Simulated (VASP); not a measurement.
# Cs2InAgBr6 (Fm-3m) in VASP: a series of runs

Cs2InAgBr6 is run at these levels: HSE06; tasks: single point.

All numbers are computed with VASP 6.6.1; they aren't measurements. Logs are shortened: lines on timing, memory, paths and dates and some standing lists are left out, and cuts for length are marked.

## (1) The cell of the first run

It takes space group Fm-3m (No. 225, cubic). Conventional cell: a = 11.000 Å, b = 11.000 Å, c = 11.000 Å, α = 90.00°, β = 90.00°, γ = 90.00°. Cs (site symmetry -43m) has 12 Br at 3.89 Å and 4 In at 4.76 Å and 4 Ag at 4.76 Å within 5.1 Å. In (site symmetry m-3m) has 6 Br at 2.69 Å within 3.6 Å. Ag (site symmetry m-3m) has 6 Br at 2.81 Å within 3.7 Å. Br (site symmetry 4mm) has 1 In at 2.69 Å and 1 Ag at 2.81 Å within 3.6 Å.

## (2) Single point, HSE06

File POSCAR:

```
Cs2InAgBr6
1.0
    0.0000000000      5.5000000000      5.5000000000
    5.5000000000      0.0000000000      5.5000000000
    5.5000000000      5.5000000000      0.0000000000
Cs In Ag Br
2 1 1 6
Direct
    0.7500000000      0.7500000000      0.7500000000
    0.2500000000      0.2500000000      0.2500000000
    0.0000000000      0.0000000000      0.0000000000
    0.5000000000      0.5000000000      0.5000000000
    0.7552415940      0.2447584060      0.2447584060
    0.2447584060      0.2447584060      0.7552415940
    0.2447584060      0.7552415940      0.7552415940
    0.2447584060      0.7552415940      0.2447584060
    0.7552415940      0.2447584060      0.7552415940
    0.7552415940      0.7552415940      0.2447584060
```

File INCAR.step1:

```
PREC = Accurate
ENCUT = 520
EDIFF = 1E-5
ISMEAR = 0
SIGMA = 0.01
LREAL = F
LASPH = T
NELM = 100
ALGO = Normal
ISIF = 2
LWAVE = T
NBANDS = 53
GGA = PE
LUSENCCL = F
```

File INCAR.step2:

```
PREC = Accurate
ENCUT = 520
EDIFF = 1E-6
ISMEAR = 0
SIGMA = 0.01
LREAL = F
LASPH = T
NELM = 100
ALGO = Normal
ISIF = 2
LWAVE = F
LCHARG = T
GGA = PE
LHFCALC = T
HFSCREEN = 0.2079
PRECFOCK = Fast
LELF = T
LVHAR = T
NBANDS = 53
ISTART = 1
LUSENCCL = F
```

File KPOINTS:

```
regular mesh
0
Gamma
  2 2 2
```

Potentials or basis: VASP PAW PBE potentials, release 64 (Cs_sv, In_d, Ag, Br).

The run is started by

```console
$ cat potpaw_PBE.64/Cs_sv/POTCAR potpaw_PBE.64/In_d/POTCAR potpaw_PBE.64/Ag/POTCAR potpaw_PBE.64/Br/POTCAR > POTCAR
$ cp INCAR.step1 INCAR
$ mpirun -np 1 vasp_std > vasp.out
$ cp INCAR.step2 INCAR
$ mpirun -np 1 vasp_std > vasp.out
```

OUTCAR:

```text
PREC = Accurate
   ENCUT = 520
   EDIFF = 1E-6
   ISMEAR = 0
   LREAL = F
   LASPH = T
   NELM = 100
   ISIF = 2
   GGA = PE
   LHFCALC = T
   HFSCREEN = 0.2079
   PRECFOCK = Fast
   ISTART = 1

 ion  position               nearest neighbor table
   1  0.750  0.750  0.750-
   2  0.250  0.250  0.250-
   3  0.000  0.000  0.000-   5 2.69   6 2.69   7 2.69   8 2.69   9 2.69  10 2.69
   4  0.500  0.500  0.500-   5 2.81   6 2.81   7 2.81   8 2.81   9 2.81  10 2.81
   5  0.755  0.245  0.245-   3 2.69   4 2.81
   6  0.245  0.245  0.755-   3 2.69   4 2.81
   7  0.245  0.755  0.755-   3 2.69   4 2.81
   8  0.245  0.755  0.245-   3 2.69   4 2.81
   9  0.755  0.245  0.755-   3 2.69   4 2.81
  10  0.755  0.755  0.245-   3 2.69   4 2.81

  LATTYP: Found a face centered cubic cell.
 ALAT       =    11.0000000000

  Lattice vectors:

 A1 = (   0.0000000000,   5.5000000000,   5.5000000000)
 A2 = (   5.5000000000,   0.0000000000,   5.5000000000)
 A3 = (   5.5000000000,   5.5000000000,   0.0000000000)

Analysis of symmetry for initial positions (statically):
=====================================================================
 Subroutine PRICEL returns:
 Original cell was already a primitive cell.

 Routine SETGRP: Setting up the symmetry group for a
 face centered cubic supercell.

 Subroutine GETGRP returns: Found 48 space group operations
 (whereof 48 operations were pure point group operations)
 out of a pool of 48 trial point group operations.

The static configuration has the point symmetry O_h .

Analysis of symmetry for dynamics (positions and initial velocities):
=====================================================================
 Subroutine PRICEL returns:
 Original cell was already a primitive cell.

 Routine SETGRP: Setting up the symmetry group for a
 face centered cubic supercell.

 Subroutine GETGRP returns: Found 48 space group operations
 (whereof 48 operations were pure point group operations)
 out of a pool of 48 trial point group operations.

The dynamic configuration has the point symmetry O_h .

 Subroutine INISYM returns: Found 48 space group operations
 (whereof 48 operations are pure point group operations),
 and found     1 'primitive' translations

----------------------------------------------------------------------------------------

                                     Primitive cell

  volume of cell :     332.7500

  direct lattice vectors                    reciprocal lattice vectors
     0.000000000  5.500000000  5.500000000    -0.090909091  0.090909091  0.090909091
     5.500000000  0.000000000  5.500000000     0.090909091 -0.090909091  0.090909091
     5.500000000  5.500000000  0.000000000     0.090909091  0.090909091 -0.090909091

  length of vectors
     7.778174593  7.778174593  7.778174593     0.157459164  0.157459164  0.157459164

  position of ions in fractional coordinates (direct lattice)
     0.750000000  0.750000000  0.750000000
     0.250000000  0.250000000  0.250000000
     0.000000000  0.000000000  0.000000000
     0.500000000  0.500000000  0.500000000
     0.755241594  0.244758406  0.244758406
     0.244758406  0.244758406  0.755241594
     0.244758406  0.755241594  0.755241594
     0.244758406  0.755241594  0.244758406
     0.755241594  0.244758406  0.755241594
     0.755241594  0.755241594  0.244758406

  ion indices of the primitive-cell ions
   primitive index   ion index
                 1           1
                 2           2
                 3           3
                 4           4
                 5           5
                 6           6
                 7           7
                 8           8
                 9           9
                10          10

----------------------------------------------------------------------------------------

 KPOINTS: regular mesh

Automatic generation of k-mesh.
 Grid dimensions read from file:
 generate k-points for:    2    2    2

 Generating k-lattice:

  Cartesian coordinates                     Fractional coordinates (reciprocal lattice)
    -0.045454545  0.045454545  0.045454545     0.500000000  0.000000000  0.000000000
     0.045454545 -0.045454545  0.045454545     0.000000000  0.500000000  0.000000000
     0.045454545  0.045454545 -0.045454545     0.000000000  0.000000000  0.500000000

  Length of vectors
     0.078729582  0.078729582  0.078729582

  Shift w.r.t. Gamma in fractional coordinates (k-lattice)
     0.000000000  0.000000000  0.000000000

 Subroutine IBZKPT returns following result:
 ===========================================

 Found      3 irreducible k-points:

 Following reciprocal coordinates:
            Coordinates               Weight
  0.000000  0.000000  0.000000      1.000000
  0.500000  0.000000  0.000000      4.000000
  0.500000  0.500000  0.000000      3.000000
   k-points           NKPTS =      3   k-points in BZ     NKDIM =      8   number of bands    NBANDS=     53
   number of dos      NEDOS =    301   number of ions     NIONS =     10
   total plane-waves  NPLWV = 216000
   dimension x,y,z NGX =    60 NGY =   60 NGZ =   60
   dimension x,y,z NGXF=   120 NGYF=  120 NGZF=  120
   ions per type =               2   1   1   6
   NGX,Y,Z   is equivalent  to a cutoff of  12.82, 12.82, 12.82 a.u.
   NGXF,Y,Z  is equivalent  to a cutoff of  25.65, 25.65, 25.65 a.u.
 SYSTEM =  unknown system
   PREC   = accura    normal or accurate (medium, high low for compatibility)
   ISTART =      1    job   : 0-new  1-cont  2-samecut
   ICHARG =      0    charge: 1-file 2-atom 10-const
   ISPIN  =      1    spin polarized calculation?
   LNONCOLLINEAR =      F non collinear calculations
   LSORBIT =      F    spin-orbit coupling
   LASPH  =      T    aspherical Exc in radial PAW
   ENCUT  =  520.0 eV  38.22 Ry    6.18 a.u.  14.46 14.46 14.46*2*pi/ulx,y,z
   NELM   =    100;   NELMIN=  2; NELMDL=  0     # of ELM steps
   EDIFF  = 0.1E-05   stopping-criterion for ELM
   LREAL  =      F    real-space projection
   EDIFFG = 0.1E-04   stopping-criterion for IOM
   NSW    =      0    number of steps for IOM
   IBRION =     -1    ionic relax: 0-MD 1-quasi-New 2-CG
   NFREE  =      0    steps in history (QN), initial steepest desc. (CG)
   ISIF   =      2    stress and relaxation
   ISYM   =      3    0-nonsym 1-usesym 2-fastsym
   POTIM  = 0.5000    time-step for ionic-motion
   TEBEG  =    0.0;   TEEND  =   0.0 temperature during run
   PSTRESS=    0.0 pullay stress
   NELECT =      84.0000    total number of electrons
   NUPDOWN=      -1.0000    fix difference up-down
   EMIN   =  10.00;   EMAX   =-10.00  energy-range for DOS
   EFERMI =   0.00;   METHOD = LEGACY
   ISMEAR =     0;   SIGMA  =   0.01  broadening in eV -4-tet -1-fermi 0-gaus
   EFERMI_NEDOS =   21; number of points for ismear=-14 and -15
   IALGO  =     38    algorithm
   IMIX   =      1    mixing-type and parameters
     AMIX     =   0.40;   BMIX     =  1.00
     AMIX_MAG =   1.60;   BMIX_MAG =  1.00
  volume/ion in A,a.u.               =      33.27       224.55
  Fermi-wavevector in a.u.,A,eV,Ry     =   1.034654  1.955213 14.565164  1.070509
  Thomas-Fermi vector in A             =   2.168960
   LORBIT       =      0    0 simple, 1 ext, 2 COOP (PROOUT), +10 PAW based schemes
   GGA     = PE    functional components
   LHFCALC =     T    Hartree Fock is set to
   PRECFOCK=fast      Normal, Fast or Accurate (Low or Medium for compatibility)
   ENCUT4O =  -1.0   cutoff for four orbital integrals eV
   NKREDX  =     1    reduce k-point grid by
   NKREDY  =     1    reduce k-point grid by
   NKREDZ  =     1    reduce k-point grid by
   AEXX    =    0.2500 exact exchange contribution
   HFSCREEN=    0.2079 screening length (either q_TF or 0.3 A-1)
   HFSCREENC=   0.2079 screening length for correlation (either q_TF or 0.3 A-1)
   ENCUTFOCK=  -1.0 apply spherical cutoff to Coloumb kernel
   IVDW    =     0    specifies the selected vdW correction
   LEPSILON=     F    determine dielectric tensor
   LRPA    =     F    only Hartree local field effects (RPA)
 non-spin polarized calculation
 Gauss-broadening in eV      SIGMA  =   0.01
  energy-cutoff  :      520.00
  volume of cell :      332.75
 maximum number of plane-waves:      8984
 NGX is ok and might be reduce to    60
  NGX = 30; NGY = 30; NGZ = 30

 number of electron      84.0000012 magnetization

 Free energy of the ion-electron system (eV)
  ---------------------------------------------------
  ext. energy  EPLUGINS =         0.00000000
  ---------------------------------------------------
  free energy    TOTEN  =       -34.09932463 eV

  energy without entropy =      -34.09932463  energy(sigma->0) =      -34.09932463

 E-fermi :   0.2681     XC(G=0):  -6.9813

 val. band max:        0.2053697255   @ k =   0.0000   0.0000   0.0000
 cond. band min:       1.5117463702   @ k =   0.0000   0.0000   0.0000
 fundamental gap:      1.3063766446
 Fermi energy:         0.2680708403

 k-point     1 :       0.0000    0.0000    0.0000
  band No.  band energies     occupation
      1     -21.2003      2.00000
      2     -21.1893      2.00000
      3     -15.7670      2.00000
      4     -15.7670      2.00000
      5     -15.2693      2.00000
      6     -15.2693      2.00000
[... 45 lines left out ...]
     52       7.4806      0.00000
     53       7.4806      0.00000

 k-point     2 :       0.5000    0.0000    0.0000
  band No.  band energies     occupation
      1     -21.1942      2.00000
      2     -21.1941      2.00000
      3     -15.7742      2.00000
      4     -15.7742      2.00000
      5     -15.2692      2.00000
      6     -15.2692      2.00000
[... 45 lines left out ...]
     52       8.3670      0.00000
     53       8.7312      0.00000

 k-point     3 :       0.5000    0.5000    0.0000
  band No.  band energies     occupation
      1     -21.1957      2.00000
      2     -21.1921      2.00000
      3     -15.7985      2.00000
      4     -15.7662      2.00000
      5     -15.2692      2.00000
      6     -15.2692      2.00000
[... 45 lines left out ...]
     52       8.1578      0.00000
     53       8.4033      0.00000

------------------------ aborting loop because EDIFF is reached ----------------------------------------

  FORCE on cell =-STRESS in cart. coord.  units (eV):
  Direction    XX          YY          ZZ          XY          YZ          ZX
  --------------------------------------------------------------------------------------
  -------------------------------------------------------------------------------------
  Total        2.0212878      2.0212878      2.0212878     -0.0000000     -0.0000000      0.0000000
  in kB        9.7324162      9.7324162      9.7324162     -0.0000000     -0.0000000      0.0000000
  external PRESSURE =       9.7324162 kB  Pullay stress =       0.0000000 kB

 VOLUME and BASIS-vectors are now :
 -----------------------------------------------------------------------------
  energy-cutoff  :      520.00
  volume of cell :      332.75
      direct lattice vectors                 reciprocal lattice vectors
     0.000000000  5.500000000  5.500000000    -0.090909091  0.090909091  0.090909091
     5.500000000  0.000000000  5.500000000     0.090909091 -0.090909091  0.090909091
     5.500000000  5.500000000  0.000000000     0.090909091  0.090909091 -0.090909091

 POSITION                                       TOTAL-FORCE (eV/Angst)
 -----------------------------------------------------------------------------------
      8.25000      8.25000      8.25000        -0.000000     -0.000000     -0.000000
      2.75000      2.75000      2.75000        -0.000000      0.000000      0.000000
      0.00000      0.00000      0.00000        -0.000000      0.000000      0.000000
      5.50000      5.50000      5.50000        -0.000000      0.000000      0.000000
      2.69234      5.50000      5.50000        -0.214017      0.000000      0.000000
      5.50000      5.50000      2.69234        -0.000000      0.000000     -0.214017
      8.30766      5.50000      5.50000         0.214017      0.000000      0.000000
      5.50000      2.69234      5.50000        -0.000000     -0.214017      0.000000
      5.50000      8.30766      5.50000        -0.000000      0.214017      0.000000
      5.50000      5.50000      8.30766        -0.000000      0.000000      0.214017
 -----------------------------------------------------------------------------------
    total drift:                               -0.000001     -0.000016      0.000025

  FREE ENERGIE OF THE ION-ELECTRON SYSTEM (eV)
  ---------------------------------------------------
  free  energy   TOTEN  =       -34.0993246307 eV

  energy  without entropy=      -34.0993246307  energy(sigma->0) =      -34.09932463
```

Run time: 1.7 min. Hardware: 1 × NVIDIA H100 80GB with 1 thread of Intel Xeon Platinum 8481C at 2.70GHz (Sapphire Rapids), shared host; peak memory 1.4 GiB.

What came out:

```
Free energy            : -34.0993 eV
Pressure               : 1.0 GPa
Largest force          : 0.214 eV/Å
Band gap on the k mesh : 1.31 eV, direct
```

Forces in eV/Å, atoms in the order of the input:
```
Cs   0.000  0.000  0.000
Cs   0.000  0.000  0.000
In   0.000  0.000  0.000
Ag   0.000  0.000  0.000
Br  -0.214  0.000  0.000
Br   0.000  0.000 -0.214
Br   0.214  0.000  0.000
Br   0.000 -0.214  0.000
Br   0.000  0.214  0.000
Br   0.000  0.000  0.214
```

Levels at points of the mesh, in eV from the valence-band top:
| k point | band 40 | band 41 | band 42 | band 43 | band 44 | band 45 |
| --- | --- | --- | --- | --- | --- | --- |
| (0.00, 0.00, 0.00) | -0.63 | 0.00 | 0.00 | 1.31 | 5.64 | 5.73 |
| (0.50, 0.00, 0.00) | -0.87 | -0.59 | -0.59 | 3.18 | 4.53 | 6.91 |
| (0.50, 0.50, 0.00) | -1.12 | -0.65 | -0.01 | 4.04 | 6.78 | 6.85 |

Caveat: the k points lie up to 0.49 Å⁻¹ apart; the PAW data sets were made with another functional, which shifts forces and pressure a little; spin-orbit coupling is left out, which moves the levels of the heavy elements.

## (3) Single point, HSE06

POSCAR is that of step 2.

File INCAR.step1:

```
SYSTEM = Cs2InAgBr6
ALGO = Normal
EDIFF = 1E-5
ENCUT = 520
GGA = PE
ISIF = 2
ISMEAR = 0
LASPH = .TRUE.
LREAL = .FALSE.
LUSENCCL = .FALSE.
LWAVE = .TRUE.
NBANDS = 53
NELM = 100
PREC = Accurate
SIGMA = 0.01
```

File INCAR.step2:

```
SYSTEM = Cs2InAgBr6
ALGO = Normal
EDIFF = 1E-6
ENCUT = 520
GGA = PE
HFSCREEN = 0.2079
ISIF = 2
ISMEAR = 0
ISTART = 1
LASPH = .TRUE.
LCHARG = .TRUE.
LELF = .TRUE.
LHFCALC = .TRUE.
LREAL = .FALSE.
LUSENCCL = .FALSE.
LVHAR = .TRUE.
LWAVE = .FALSE.
NBANDS = 53
NELM = 100
PREC = Accurate
PRECFOCK = Fast
SIGMA = 0.01
```

File KPOINTS:

```
k-points
0
G
  2 2 2
  0 0 0
```

Potentials or basis: VASP PAW PBE potentials, release 64 (Cs_sv, In_d, Ag, Br).

The run is started by

```console
$ cat potpaw_PBE.64/Cs_sv/POTCAR potpaw_PBE.64/In_d/POTCAR potpaw_PBE.64/Ag/POTCAR potpaw_PBE.64/Br/POTCAR > POTCAR
$ cp INCAR.step1 INCAR
$ mpirun -np 1 vasp_std > vasp.out
$ cp INCAR.step2 INCAR
$ mpirun -np 1 vasp_std > vasp.out
```

Run time: 99 s. Hardware: 1 × NVIDIA H100 80GB with 1 thread of Intel Xeon Platinum 8481C at 2.70GHz (Sapphire Rapids), shared host; peak memory 1.4 GiB.

Results (log left out):

| Item | Value |
| --- | --- |
| Free energy | -34.0993 eV |
| Pressure | 1.0 GPa |
| Largest force | 0.214 eV/Å |
| Band gap on the k mesh | 1.31 eV, direct |

Forces on the atoms (eV/Å):
```
Cs   0.000  0.000  0.000
Cs   0.000  0.000  0.000
In   0.000  0.000  0.000
Ag   0.000  0.000  0.000
Br  -0.214  0.000  0.000
Br   0.000  0.000 -0.214
Br   0.214  0.000  0.000
Br   0.000 -0.214  0.000
Br   0.000  0.214  0.000
Br   0.000  0.000  0.214
```

Levels at points of the mesh, in eV from the valence-band top:
```csv
k point,band 38,band 39,band 40,band 41,band 42,band 43,band 44,band 45,band 46,band 47
"(0.00, 0.00, 0.00)",-0.63,-0.63,-0.63,0.00,0.00,1.31,5.64,5.73,5.73,5.73
"(0.50, 0.00, 0.00)",-0.96,-0.87,-0.87,-0.59,-0.59,3.18,4.53,6.91,7.06,7.24
"(0.50, 0.50, 0.00)",-1.24,-1.12,-1.12,-0.65,-0.01,4.04,6.78,6.85,6.85,7.19
```

Caveat: the k points lie up to 0.49 Å⁻¹ apart; the PAW data sets were made with another functional, which shifts forces and pressure a little; spin-orbit coupling is left out, which moves the levels of the heavy elements.
